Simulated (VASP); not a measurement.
# HfAu2 (I4/mmm) in VASP: notebook, part 2 of 2

VASP 6.6.1. Earlier steps stand in the parts before.

## 3. Single point, PBEsol (strain along c alone, the other axes held: -2.0 %, then relaxed in part)

Contents of INCAR:

```
PREC = Accurate
ENCUT = 520
EDIFF = 1E-6
ISMEAR = 0
SIGMA = 0.1
LREAL = False
LASPH = True
NELM = 100
ALGO = Fast
ISIF = 2
LWAVE = False
LCHARG = False
GGA = PS
NBANDS = 41
```

Contents of KPOINTS:

```
Automatic mesh
0
Gamma
  10 10 4
```

Contents of POSCAR:

```
HfAu2
1.0
    3.5250057755      0.0000000000      0.0000000000
    0.0000000000      3.5250057755      0.0000000000
    0.0000000000      0.0000000000      8.4972156143
Hf Au
2 4
Direct
    0.0000000000      0.0000000000      0.0000000000
    0.5000000000      0.5000000000      0.5000000000
    0.5000000000      0.5000000000      0.1678077169
    0.0000000000      0.0000000000      0.3321922831
    0.0000000000      0.0000000000      0.6678077169
    0.5000000000      0.5000000000      0.8321922831
```

Potentials or basis: VASP PAW PBE potentials, release 64 (Hf_pv, Au).

Run with:

```
$ cat potpaw_PBE.64/Hf_pv/POTCAR potpaw_PBE.64/Au/POTCAR > POTCAR
$ mpirun -np 1 vasp_std > vasp.out
```

OUTCAR:

```text
PREC = Accurate
   ENCUT = 520
   EDIFF = 1E-6
   ISMEAR = 0
   LREAL = False
   LASPH = True
   NELM = 100
   ISIF = 2
   GGA = PS

 ion  position               nearest neighbor table
   1  0.000  0.000  0.000-   4 2.82   5 2.82   3 2.87   6 2.87   3 2.87   6 2.87   3 2.87   6 2.87
                             3 2.87   6 2.87
   2  0.500  0.500  0.500-   3 2.82   6 2.82   5 2.87   4 2.87   4 2.87   5 2.87   4 2.87   5 2.87
                             4 2.87   5 2.87
   3  0.500  0.500  0.168-   2 2.82   6 2.85   4 2.86   4 2.86   4 2.86   4 2.86   1 2.87   1 2.87
                             1 2.87   1 2.87
   4  0.000  0.000  0.332-   1 2.82   5 2.85   3 2.86   3 2.86   3 2.86   3 2.86   2 2.87   2 2.87
                             2 2.87   2 2.87
   5  0.000  0.000  0.668-   1 2.82   4 2.85   6 2.86   6 2.86   6 2.86   6 2.86   2 2.87   2 2.87
                             2 2.87   2 2.87
   6  0.500  0.500  0.832-   2 2.82   3 2.85   5 2.86   5 2.86   5 2.86   5 2.86   1 2.87   1 2.87
                             1 2.87   1 2.87

  LATTYP: Found a simple tetragonal cell.
 ALAT       =     3.5250057755
 C/A-ratio  =     2.4105536715

  Lattice vectors:

 A1 = (   3.5250057755,   0.0000000000,   0.0000000000)
 A2 = (   0.0000000000,   3.5250057755,   0.0000000000)
 A3 = (   0.0000000000,   0.0000000000,   8.4972156143)

Analysis of symmetry for initial positions (statically):
=====================================================================
 Subroutine PRICEL returns following result:

  LATTYP: Found a body centered tetragonal cell.
 ALAT       =     3.5250057755
 C/A-ratio  =     2.4105536715

  Lattice vectors:

 A1 = (   1.7625028877,  -1.7625028877,  -4.2486078071)
 A2 = (  -1.7625028877,   1.7625028877,  -4.2486078071)
 A3 = (   1.7625028877,   1.7625028878,   4.2486078071)

   2 primitive cells build up your supercell.

 Routine SETGRP: Setting up the symmetry group for a
 simple tetragonal supercell.

 Subroutine GETGRP returns: Found 16 space group operations
 (whereof 16 operations were pure point group operations)
[... 153 lines left out ...]
   LORBIT       =      0    0 simple, 1 ext, 2 COOP (PROOUT), +10 PAW based schemes
   GGA     = PS    functional components
   LHFCALC =     F    Hartree Fock is set to
   AEXX    =    0.0000 exact exchange contribution
   IVDW    =     0    specifies the selected vdW correction
   LEPSILON=     F    determine dielectric tensor
   LRPA    =     F    only Hartree local field effects (RPA)
 non-spin polarized calculation
 RMM-DIIS sequential band-by-band and
 Gauss-broadening in eV      SIGMA  =   0.10
  energy-cutoff  :      520.00
  volume of cell :      105.58
 maximum number of plane-waves:      2887
 NGX is ok and might be reduce to    28
   NGX = 13   NGY = 13   NGZ = 31

 number of electron      64.0000004 magnetization

 Free energy of the ion-electron system (eV)
  ---------------------------------------------------
  ext. energy  EPLUGINS =         0.00000000
  ---------------------------------------------------
  free energy    TOTEN  =       -40.42660925 eV

  energy without entropy =      -40.41213337  energy(sigma->0) =      -40.41937131

 E-fermi :   9.2321     XC(G=0): -12.6723

 val. band max:        9.2274348860   @ k =   0.1000   0.0000   0.5000
 cond. band min:       9.2421339489   @ k =   0.1000   0.1000   0.5000
 fundamental gap:      0.0146990628
 Fermi energy:         9.2321100445

 k-point     1 :       0.0000    0.0000    0.0000
  band No.  band energies     occupation
      1     -22.4374      2.00000
      2     -22.4234      2.00000
      3     -22.3512      2.00000
      4     -22.3512      2.00000
      5     -22.3490      2.00000
      6     -22.3490      2.00000
[... 1045 lines left out ...]
     40      12.2367      0.00000
     41      12.8130      0.00000

 [... further k-points ...]

------------------------ aborting loop because EDIFF is reached ----------------------------------------

  FORCE on cell =-STRESS in cart. coord.  units (eV):
  Direction    XX          YY          ZZ          XY          YZ          ZX
  --------------------------------------------------------------------------------------
  -------------------------------------------------------------------------------------
  Total        1.2865375      1.2865375      3.7552640      0.0000000      0.0000000     -0.0000000
  in kB       19.5225581     19.5225581     56.9842382      0.0000000      0.0000000     -0.0000000
  external PRESSURE =      32.0097848 kB  Pullay stress =       0.0000000 kB

 VOLUME and BASIS-vectors are now :
 -----------------------------------------------------------------------------
  energy-cutoff  :      520.00
  volume of cell :      105.58
      direct lattice vectors                 reciprocal lattice vectors
     3.525005775  0.000000000  0.000000000     0.283687478  0.000000000  0.000000000
     0.000000000  3.525005775  0.000000000     0.000000000  0.283687478  0.000000000
     0.000000000  0.000000000  8.497215614     0.000000000  0.000000000  0.117685610

 POSITION                                       TOTAL-FORCE (eV/Angst)
 -----------------------------------------------------------------------------------
      0.00000      0.00000      0.00000         0.000000     -0.000000      0.000000
      1.76250      1.76250      4.24861         0.000000     -0.000000      0.000000
      1.76250      1.76250      1.42590        -0.000000     -0.000000     -0.025150
      0.00000      0.00000      2.82271         0.000000      0.000000      0.025150
      0.00000      0.00000      5.67451         0.000000     -0.000000     -0.025150
      1.76250      1.76250      7.07132         0.000000      0.000000      0.025150
 -----------------------------------------------------------------------------------
    total drift:                                0.000000      0.000000      0.000000

  FREE ENERGIE OF THE ION-ELECTRON SYSTEM (eV)
  ---------------------------------------------------
  free  energy   TOTEN  =       -40.4266092454 eV

  energy  without entropy=      -40.4121333724  energy(sigma->0) =      -40.41937131
```

stdout:

```text
POSCAR found type information on POSCAR HfAu
 POSCAR found :  2 types and       6 ions
 scaLAPACK will be used
 -----------------------------------------------------------------------------
|                                                                             |
|                                                                             |
|     You enforced a specific xc type in the INCAR file but a different       |
|     I HOPE YOU KNOW WHAT YOU ARE DOING!                                     |
|                                                                             |
 -----------------------------------------------------------------------------

 LDA part: xc-table for (Slater+PW92), standard interpolation
 POSCAR, INCAR and KPOINTS ok, starting setup
 FFT: planning ... GRIDC
 FFT: planning ... GRID_SOFT
 FFT: planning ... GRID
 WAVECAR not read
 entering main loop
```

It took 2.6 min on 1 thread of AMD EPYC 9R45 (Zen 5), shared host; peak memory 0.33 GiB.

Results:

* Free energy: -40.4266 eV
* Pressure: 3.2 GPa
* Largest force: 0.025 eV/Å
* Band gap on the k mesh: zero (bands 32 and 33 overlap by 0.47 eV)

Forces on the atoms (eV/Å):
```
Hf   0.000  0.000  0.000
Hf   0.000  0.000  0.000
Au   0.000  0.000 -0.025
Au   0.000  0.000  0.025
Au   0.000  0.000 -0.025
Au   0.000  0.000  0.025
```

Caveat: the cell differs from its parent crystal (strain along c alone, the other axes held: -2.0 %, then relaxed in part); the cell stands under pressure; the PAW data sets were made with another functional, which shifts forces and pressure a little; spin-orbit coupling is left out, which moves the levels of the heavy elements.

The gap in the log of VASP goes by the Fermi energy; the results here count the filled bands.